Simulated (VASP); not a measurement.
# MgNiH (P4/mmm) in VASP: notebook

The runs below take MgNiH through single point, with PBEsol.

All numbers are computed with VASP 6.6.1; they aren't measurements. Logs are shortened: lines on timing, memory, paths and dates and some standing lists are left out, and cuts for length are marked.

## Step 1: The cell of the first run

The structure is tetragonal, space group P4/mmm (No. 123). Conventional cell: a = 2.824 Å, b = 2.824 Å, c = 3.157 Å, α = 90.00°, β = 90.00°, γ = 90.00°. Mg (site symmetry 4/mmm) has 4 H at 2.00 Å and 8 Ni at 2.55 Å within 2.6 Å. Ni (site symmetry 4/mmm) has 2 H at 1.58 Å within 2.1 Å. H (site symmetry 4/mmm) has 2 Ni at 1.58 Å and 4 Mg at 2.00 Å within 2.1 Å.

## Step 2: Single point, PBEsol

INCAR

```
SYSTEM = MgNiH
ALGO     = Normal         ! electronic algorithm
EDIFF    = 1E-6           ! SCF threshold, eV
ENCUT    = 520            ! plane-wave cutoff, eV
GGA      = PS             ! functional
ISIF     = 2              ! what is computed and relaxed
ISMEAR   = 0              ! smearing method
LASPH    = .True.         ! aspherical terms in the spheres
LCHARG   = .False.        ! write CHGCAR
LREAL    = .False.        ! projectors in reciprocal space
LWAVE    = .False.        ! write WAVECAR
NBANDS   = 14             ! bands
NELM     = 60             ! most SCF steps
PREC     = Accurate       ! precision mode
SIGMA    = 0.1            ! smearing width, eV
```

KPOINTS

```
k-points
0
Gamma
  14 14 14
  0 0 0
```

POSCAR

```
MgNiH
1.0
    2.8244902797      0.0000000000      0.0000000000
    0.0000000000      2.8244902797      0.0000000000
    0.0000000000      0.0000000000      3.1568994873
Mg Ni H
1 1 1
Direct
    0.0000000000      0.0000000000      0.0000000000
    0.5000000000      0.5000000000      0.5000000000
    0.5000000000      0.5000000000      0.0000000000
```

Potentials or basis: VASP PAW PBE potentials, release 64 (Mg, Ni, H).

The run is started by

```sh
cat potpaw_PBE.64/Mg/POTCAR potpaw_PBE.64/Ni/POTCAR potpaw_PBE.64/H/POTCAR > POTCAR
mpirun -np 1 vasp_std > vasp.out
```

OUTCAR:

```text
SYSTEM = MgNiH
   EDIFF = 1E-6
   ENCUT = 520
   GGA = PS
   ISIF = 2
   ISMEAR = 0
   LASPH = .True.
   LREAL = .False.
   NELM = 60
   PREC = Accurate

 ion  position               nearest neighbor table
   1  0.000  0.000  0.000-   3 2.00   3 2.00   3 2.00   3 2.00   2 2.55   2 2.55   2 2.55   2 2.55
                             2 2.55   2 2.55   2 2.55   2 2.55
   2  0.500  0.500  0.500-   3 1.58   3 1.58   1 2.55   1 2.55   1 2.55   1 2.55   1 2.55   1 2.55
                             1 2.55   1 2.55
   3  0.500  0.500  0.000-   2 1.58   2 1.58   1 2.00   1 2.00   1 2.00   1 2.00

  LATTYP: Found a simple tetragonal cell.
 ALAT       =     2.8244902797
 C/A-ratio  =     1.1176882109

  Lattice vectors:

 A1 = (   2.8244902797,   0.0000000000,   0.0000000000)
 A2 = (   0.0000000000,   2.8244902797,   0.0000000000)
 A3 = (   0.0000000000,   0.0000000000,   3.1568994873)

Analysis of symmetry for initial positions (statically):
=====================================================================
 Subroutine PRICEL returns:
 Original cell was already a primitive cell.

 Routine SETGRP: Setting up the symmetry group for a
 simple tetragonal supercell.

 Subroutine GETGRP returns: Found 16 space group operations
 (whereof 16 operations were pure point group operations)
 out of a pool of 16 trial point group operations.

The static configuration has the point symmetry D_4h.

Analysis of symmetry for dynamics (positions and initial velocities):
=====================================================================
 Subroutine PRICEL returns:
 Original cell was already a primitive cell.

 Routine SETGRP: Setting up the symmetry group for a
 simple tetragonal supercell.

 Subroutine GETGRP returns: Found 16 space group operations
 (whereof 16 operations were pure point group operations)
 out of a pool of 16 trial point group operations.

The dynamic configuration has the point symmetry D_4h.

 Subroutine INISYM returns: Found 16 space group operations
 (whereof 16 operations are pure point group operations),
 and found     1 'primitive' translations

----------------------------------------------------------------------------------------

                                     Primitive cell

  volume of cell :      25.1849

  direct lattice vectors                    reciprocal lattice vectors
     2.824490280  0.000000000  0.000000000     0.354046182  0.000000000  0.000000000
     0.000000000  2.824490280  0.000000000     0.000000000  0.354046182  0.000000000
     0.000000000  0.000000000  3.156899487     0.000000000  0.000000000  0.316766500

  length of vectors
     2.824490280  2.824490280  3.156899487     0.354046182  0.354046182  0.316766500

  position of ions in fractional coordinates (direct lattice)
     0.000000000  0.000000000  0.000000000
     0.500000000  0.500000000  0.500000000
     0.500000000  0.500000000  0.000000000

  ion indices of the primitive-cell ions
   primitive index   ion index
                 1           1
                 2           2
                 3           3

----------------------------------------------------------------------------------------

 KPOINTS: k-points

Automatic generation of k-mesh.
 Grid dimensions read from file:
 generate k-points for:   14   14   14

 Generating k-lattice:

  Cartesian coordinates                     Fractional coordinates (reciprocal lattice)
     0.025289013  0.000000000  0.000000000     0.071428571  0.000000000  0.000000000
     0.000000000  0.025289013  0.000000000     0.000000000  0.071428571  0.000000000
     0.000000000  0.000000000  0.022626179     0.000000000  0.000000000  0.071428571

  Length of vectors
     0.025289013  0.025289013  0.022626179

  Shift w.r.t. Gamma in fractional coordinates (k-lattice)
     0.000000000  0.000000000  0.000000000

 Subroutine IBZKPT returns following result:
 ===========================================

 Found    288 irreducible k-points:

 Following reciprocal coordinates:
            Coordinates               Weight
  0.000000  0.000000  0.000000      1.000000
  0.071429  0.000000  0.000000      4.000000
  0.142857  0.000000  0.000000      4.000000
  0.214286  0.000000  0.000000      4.000000
  0.285714  0.000000  0.000000      4.000000
  0.357143  0.000000  0.000000      4.000000
[... 16 lines left out ...]
  0.285714  0.214286  0.000000      8.000000
  0.357143  0.214286  0.000000      8.000000
 [... further k-points ...]
   k-points           NKPTS =    288   k-points in BZ     NKDIM =    288   number of bands    NBANDS=     14
   number of dos      NEDOS =    301   number of ions     NIONS =      3
   total plane-waves  NPLWV =  13824
   dimension x,y,z NGX =    24 NGY =   24 NGZ =   24
   dimension x,y,z NGXF=    48 NGYF=   48 NGZF=   48
   ions per type =               1   1   1
   NGX,Y,Z   is equivalent  to a cutoff of  14.13, 14.13, 12.64 a.u.
   NGXF,Y,Z  is equivalent  to a cutoff of  28.25, 28.25, 25.28 a.u.
 SYSTEM =  MgNiH
   PREC   = accura    normal or accurate (medium, high low for compatibility)
   ISTART =      0    job   : 0-new  1-cont  2-samecut
   ICHARG =      2    charge: 1-file 2-atom 10-const
   ISPIN  =      1    spin polarized calculation?
   LNONCOLLINEAR =      F non collinear calculations
   LSORBIT =      F    spin-orbit coupling
   LASPH  =      T    aspherical Exc in radial PAW
   ENCUT  =  520.0 eV  38.22 Ry    6.18 a.u.   5.25  5.25  5.87*2*pi/ulx,y,z
   NELM   =     60;   NELMIN=  2; NELMDL= -5     # of ELM steps
   EDIFF  = 0.1E-05   stopping-criterion for ELM
   LREAL  =      F    real-space projection
   EDIFFG = 0.1E-04   stopping-criterion for IOM
   NSW    =      0    number of steps for IOM
   IBRION =     -1    ionic relax: 0-MD 1-quasi-New 2-CG
   NFREE  =      0    steps in history (QN), initial steepest desc. (CG)
   ISIF   =      2    stress and relaxation
   ISYM   =      2    0-nonsym 1-usesym 2-fastsym
   POTIM  = 0.5000    time-step for ionic-motion
   TEBEG  =    0.0;   TEEND  =   0.0 temperature during run
   PSTRESS=    0.0 pullay stress
   NELECT =      13.0000    total number of electrons
   NUPDOWN=      -1.0000    fix difference up-down
   EMIN   =  10.00;   EMAX   =-10.00  energy-range for DOS
   EFERMI =   0.00;   METHOD = LEGACY
   ISMEAR =     0;   SIGMA  =   0.10  broadening in eV -4-tet -1-fermi 0-gaus
   EFERMI_NEDOS =   21; number of points for ismear=-14 and -15
   IALGO  =     38    algorithm
   IMIX   =      4    mixing-type and parameters
     AMIX     =   0.40;   BMIX     =  1.00
     AMIX_MAG =   1.60;   BMIX_MAG =  1.00
  volume/ion in A,a.u.               =       8.39        56.65
  Fermi-wavevector in a.u.,A,eV,Ry     =   1.313235  2.481653 23.464404  1.724585
  Thomas-Fermi vector in A             =   2.443571
   LORBIT       =      0    0 simple, 1 ext, 2 COOP (PROOUT), +10 PAW based schemes
   GGA     = PS    functional components
   LHFCALC =     F    Hartree Fock is set to
   AEXX    =    0.0000 exact exchange contribution
   IVDW    =     0    specifies the selected vdW correction
   LEPSILON=     F    determine dielectric tensor
   LRPA    =     F    only Hartree local field effects (RPA)
 non-spin polarized calculation
 Gauss-broadening in eV      SIGMA  =   0.10
  energy-cutoff  :      520.00
  volume of cell :       25.18
 maximum number of plane-waves:       696
 NGX is ok and might be reduce to    24
   NGX = 11   NGY = 11   NGZ = 11

 number of electron      12.9999992 magnetization

 Free energy of the ion-electron system (eV)
  ---------------------------------------------------
  ext. energy  EPLUGINS =         0.00000000
  ---------------------------------------------------
  free energy    TOTEN  =       -11.46388459 eV

  energy without entropy =      -11.46010054  energy(sigma->0) =      -11.46199257

 E-fermi :   7.5057     XC(G=0): -11.9815

 val. band max:        7.4966704646   @ k =   0.4286   0.2143   0.1429
 cond. band min:       7.5163887196   @ k =   0.2143   0.1429   0.2857
 fundamental gap:      0.0197182550
 Fermi energy:         7.5056665958

 k-point     1 :       0.0000    0.0000    0.0000
  band No.  band energies     occupation
      1      -4.0591      2.00000
      2       2.8645      2.00000
      3       4.6490      2.00000
      4       5.8174      2.00000
      5       5.8174      2.00000
      6       6.3717      2.00000
      7      11.8996      0.00000
      8      13.1353      0.00000
      9      15.5521      0.00000
     10      15.5521      0.00000
     11      16.8252      0.00000
     12      21.3850      0.00000
     13      28.0309      0.00000
     14      29.0546      0.00000

 k-point     2 :       0.0714    0.0000    0.0000
  band No.  band energies     occupation
      1      -3.9792      2.00000
      2       2.8943      2.00000
      3       4.6647      2.00000
      4       5.7706      2.00000
      5       5.8219      2.00000
      6       6.3412      2.00000
      7      12.0176      0.00000
      8      12.8272      0.00000
      9      14.6449      0.00000
     10      15.6463      0.00000
     11      17.9018      0.00000
     12      21.6671      0.00000
     13      26.9112      0.00000
     14      27.3805      0.00000

 k-point     3 :       0.1429    0.0000    0.0000
  band No.  band energies     occupation
      1      -3.7446      2.00000
      2       2.9771      2.00000
      3       4.7025      2.00000
      4       5.6454      2.00000
      5       5.8348      2.00000
      6       6.2573      2.00000
      7      11.6442      0.00000
      8      12.3550      0.00000
      9      14.2001      0.00000
     10      15.9187      0.00000
     11      19.0660      0.00000
     12      22.1886      0.00000
     13      25.5013      0.00000
     14      25.7726      0.00000

 k-point     4 :       0.2143    0.0000    0.0000
  band No.  band energies     occupation
      1      -3.3728      2.00000
      2       3.0927      2.00000
      3       4.7337      2.00000
      4       5.4776      2.00000
      5       5.8533      2.00000
      6       6.1405      2.00000
      7      10.1405      0.00000
      8      12.8696      0.00000
      9      14.2815      0.00000
     10      16.3407      0.00000
     11      19.8616      0.00000
     12      21.6491      0.00000
     13      23.7624      0.00000
     14      26.4553      0.00000

 k-point     5 :       0.2857    0.0000    0.0000
  band No.  band energies     occupation
      1      -2.8994      2.00000
      2       3.2067      2.00000
      3       4.7086      2.00000
      4       5.3062      2.00000
      5       5.8740      2.00000
      6       6.0162      2.00000
      7       8.8091      0.00000
      8      13.5059      0.00000
      9      14.5701      0.00000
     10      16.8671      0.00000
     11      19.9587      0.00000
[... 276 lines left out ...]
 k-point    22 :       0.2143    0.2143    0.0000
  band No.  band energies     occupation
      1      -2.7385      2.00000
      2       3.3013      2.00000
      3       4.9631      2.00000
      4       5.4812      2.00000
      5       5.5648      2.00000
      6       5.8427      2.00000
      7      10.6382      0.00000
      8      10.8704      0.00000
      9      13.8788      0.00000
     10      16.3909      0.00000
     11      19.7023      0.00000
     12      23.8595      0.00000
     13      24.1433      0.00000
     14      24.6744      0.00000

 k-point    23 :       0.2857    0.2143    0.0000
  band No.  band energies     occupation
      1      -2.3086      2.00000
      2       3.4139      2.00000
      3       5.0405      2.00000
      4       5.3462      2.00000
      5       5.5566      2.00000
      6       5.7268      2.00000
      7       9.3198      0.00000
      8      11.2172      0.00000
      9      14.5561      0.00000
     10      16.6095      0.00000
     11      18.6792      0.00000
     12      22.8077      0.00000
     13      23.5190      0.00000
     14      24.9153      0.00000

 k-point    24 :       0.3571    0.2143    0.0000
  band No.  band energies     occupation
      1      -1.8572      2.00000
      2       3.4999      2.00000
      3       4.9919      2.00000
      4       5.2090      2.00000
      5       5.5746      2.00000
      6       5.7335      2.00000
      7       8.1957      0.00000
      8      11.7142      0.00000
      9      15.3036      0.00000
     10      16.3936      0.00000
     11      18.3575      0.00000
     12      21.4523      0.00000
     13      22.3208      0.00000
     14      25.5210      0.00000

 [... further k-points ...]
[... 5 lines left out ...]
  --------------------------------------------------------------------------------------
  -------------------------------------------------------------------------------------
  Total        3.9608194      3.9608194      3.9707381      0.0000000      0.0000000      0.0000000
  in kB      251.9734001    251.9734001    252.6043926      0.0000000      0.0000000      0.0000000
  external PRESSURE =     252.1837309 kB  Pullay stress =       0.0000000 kB

 VOLUME and BASIS-vectors are now :
 -----------------------------------------------------------------------------
  energy-cutoff  :      520.00
  volume of cell :       25.18
      direct lattice vectors                 reciprocal lattice vectors
     2.824490280  0.000000000  0.000000000     0.354046182  0.000000000  0.000000000
     0.000000000  2.824490280  0.000000000     0.000000000  0.354046182  0.000000000
     0.000000000  0.000000000  3.156899487     0.000000000  0.000000000  0.316766500

 POSITION                                       TOTAL-FORCE (eV/Angst)
 -----------------------------------------------------------------------------------
      0.00000      0.00000      0.00000         0.000000      0.000000      0.000000
      1.41225      1.41225      1.57845         0.000000      0.000000      0.000000
      1.41225      1.41225      0.00000         0.000000      0.000000      0.000000
 -----------------------------------------------------------------------------------
    total drift:                                0.000000     -0.000000     -0.000000

  FREE ENERGIE OF THE ION-ELECTRON SYSTEM (eV)
  ---------------------------------------------------
  free  energy   TOTEN  =       -11.4638845872 eV

  energy  without entropy=      -11.4601005439  energy(sigma->0) =      -11.46199257
```

Wall time 82 s (1 thread of Intel Xeon Platinum 8375C at 2.90GHz (Ice Lake), shared host); peak memory 0.24 GiB.

What came out:

* Free energy: -11.4639 eV
* Pressure: 25.2 GPa
* Band gap on the k mesh: zero (an odd number of electrons leaves a band half filled)

Caveat: the PAW data sets were made with another functional, which shifts forces and pressure a little. Spin polarisation is off, so any magnetic state and its effect on volume and gap are missing.

## Step 3: Single point, PBEsol

This run uses another cell than the first one, of 6.71 Å³/atom.

INCAR

```
SYSTEM = MgNiH
ALGO = Normal
EDIFF = 1E-7
ENCUT = 520
GGA = PS
ISIF = 2
ISMEAR = 0
LASPH = .True.
LCHARG = .True.
LELF = .True.
LREAL = .False.
LVHAR = .True.
LWAVE = .False.
NBANDS = 14
NELM = 60
PREC = Accurate
SIGMA = 0.1
```

KPOINTS

```
k-points
0
Gamma
  16 16 14
  0 0 0
```

POSCAR

```
MgNiH
1.0
    2.5724382031      0.0000000000      0.0000000000
    0.0000000000      2.5724382031      0.0000000000
    0.0000000000      0.0000000000      3.0436446993
Mg Ni H
1 1 1
Direct
    0.0000000000      0.0000000000      0.0000000000
    0.5000000000      0.5000000000      0.5000000000
    0.5000000000      0.5000000000      0.0000000000
```

Potentials or basis: VASP PAW PBE potentials, release 64 (Mg, Ni, H).

The run is started by

```sh
cat potpaw_PBE.64/Mg/POTCAR potpaw_PBE.64/Ni/POTCAR potpaw_PBE.64/H/POTCAR > POTCAR
mpirun -np 1 vasp_std > vasp.out
```

Wall time 85 s (1 thread of Intel Xeon Platinum 8375C at 2.90GHz (Ice Lake), shared host); peak memory 0.24 GiB.

The run converged. Its results:

| Item | Value |
| --- | --- |
| Free energy | -9.7960 eV |
| Pressure | 91.3 GPa |
| Band gap on the k mesh | zero (an odd number of electrons leaves a band half filled) |

Stress tensor (GPa, compression positive):
```
91.34  0.00  0.00
 0.00 91.34  0.00
 0.00  0.00 91.08
```

Levels at points of the mesh, in eV from the Fermi level:
```
           k point  band 3  band 4  band 5  band 6  band 7  band 8  band 9  band 10  band 11  band 12
(0.00, 0.00, 0.00)   -3.98   -2.22   -2.22   -1.42    3.83    5.84   10.14    10.14    10.36    17.52
(0.50, 0.00, 0.00)   -4.12   -3.47   -2.23   -2.06   -0.20    7.30    8.65    10.53    12.49    13.33
(0.50, 0.50, 0.00)   -3.30   -3.30   -0.93   -0.93   -0.84    1.04    7.18    14.16    14.96    14.96
(0.00, 0.00, 0.50)   -3.69   -2.61   -2.61   -2.57   -1.39    9.81   10.67    13.62    13.62    15.47
(0.50, 0.00, 0.50)   -4.16   -2.51   -2.44   -2.24   -1.52    1.62    4.42    13.14    16.35    19.99
(0.50, 0.50, 0.50)   -4.58   -4.31   -2.33   -0.83    2.71    2.71    6.22     6.22     8.76     8.89
```

Caveat: the PAW data sets were made with another functional, which shifts forces and pressure a little. Spin polarisation is off, so any magnetic state and its effect on volume and gap are missing.

## Step 4: Single point, PBEsol

This run uses another cell than the first one, of 9.09 Å³/atom.

INCAR

```
PREC = Accurate ; ENCUT = 520
EDIFF = 1E-6 ; ISMEAR = 0
SIGMA = 0.1 ; LREAL = F
LASPH = T ; NELM = 60
ALGO = Normal ; ISIF = 2
LWAVE = F ; LCHARG = T
GGA = PS ; LELF = T
LVHAR = T ; NBANDS = 14
```

KPOINTS

```
Automatic mesh
0
Gamma
  14 14 14
```

POSCAR

```
MgNiH
1.0
    2.9265370114      0.0000000000      0.0000000000
    0.0000000000      2.9265370114      0.0000000000
    0.0000000000      0.0000000000      3.1830764742
Mg Ni H
1 1 1
Direct
    0.0000000000      0.0000000000      0.0000000000
    0.5000000000      0.5000000000      0.5000000000
    0.5000000000      0.5000000000      0.0000000000
```

The run is started by

```sh
cat potpaw_PBE.64/Mg/POTCAR potpaw_PBE.64/Ni/POTCAR potpaw_PBE.64/H/POTCAR > POTCAR
mpirun -np 1 vasp_std > vasp.out
```

It took 87 s on 1 thread of Intel Xeon Platinum 8375C at 2.90GHz (Ice Lake), shared host; peak memory 0.25 GiB.

Results (log left out):

| Item | Value |
| --- | --- |
| Free energy | -11.7012 eV |
| Pressure | 12.0 GPa |
| Band gap on the k mesh | zero (an odd number of electrons leaves a band half filled) |

Stress tensor (GPa, compression positive):
```
11.98  0.00  0.00
 0.00 11.98  0.00
 0.00  0.00 12.16
```

Levels at points of the mesh, in eV from the Fermi level:
| k point | band 3 | band 4 | band 5 | band 6 | band 7 | band 8 | band 9 | band 10 | band 11 | band 12 |
| --- | --- | --- | --- | --- | --- | --- | --- | --- | --- | --- |
| (0.00, 0.00, 0.00) | -2.56 | -1.57 | -1.57 | -1.08 | 4.68 | 5.56 | 7.31 | 7.31 | 8.89 | 12.75 |
| (0.50, 0.00, 0.00) | -2.93 | -2.21 | -1.57 | -1.49 | -0.39 | 7.67 | 8.66 | 8.91 | 9.86 | 11.69 |
| (0.50, 0.50, 0.00) | -2.10 | -2.10 | -1.00 | -1.00 | -0.71 | 0.52 | 4.80 | 12.33 | 13.67 | 13.67 |
| (0.00, 0.00, 0.50) | -2.31 | -1.98 | -1.98 | -1.69 | -1.04 | 8.23 | 9.14 | 10.81 | 10.81 | 12.14 |
| (0.50, 0.00, 0.50) | -2.79 | -1.90 | -1.65 | -1.53 | -0.91 | 0.98 | 3.42 | 10.43 | 13.90 | 15.89 |
| (0.50, 0.50, 0.50) | -3.30 | -2.82 | -1.66 | -0.70 | 2.62 | 2.62 | 5.07 | 5.07 | 5.88 | 6.56 |

Caveat: the PAW data sets were made with another functional, which shifts forces and pressure a little. Spin polarisation is off, so any magnetic state and its effect on volume and gap are missing.

## Step 5: Summary

| cell | k mesh | gap on the mesh (eV) | pressure (GPa) |
| --- | --- | --- | --- |
| a = 2.824, b = 2.824, c = 3.157 Å, 3 atoms | 14 × 14 × 14 | none | 25.2 |
| a = 2.572, b = 2.572, c = 3.044 Å, 3 atoms | 16 × 16 × 14 | none | 91.3 |
| a = 2.927, b = 2.927, c = 3.183 Å, 3 atoms | 14 × 14 × 14 | none | 12.0 |

Alike in all rows: task single point; level PBEsol; potentials or basis VASP PAW PBE potentials, release 64 (Mg, Ni, H); no spin polarisation; cutoff (eV) 520; smearing gaussian 0.1 eV.

Caveats: the PAW data sets were made with another functional, which shifts forces and pressure a little.

Absolute energies hang on the potentials; compare differences alone.
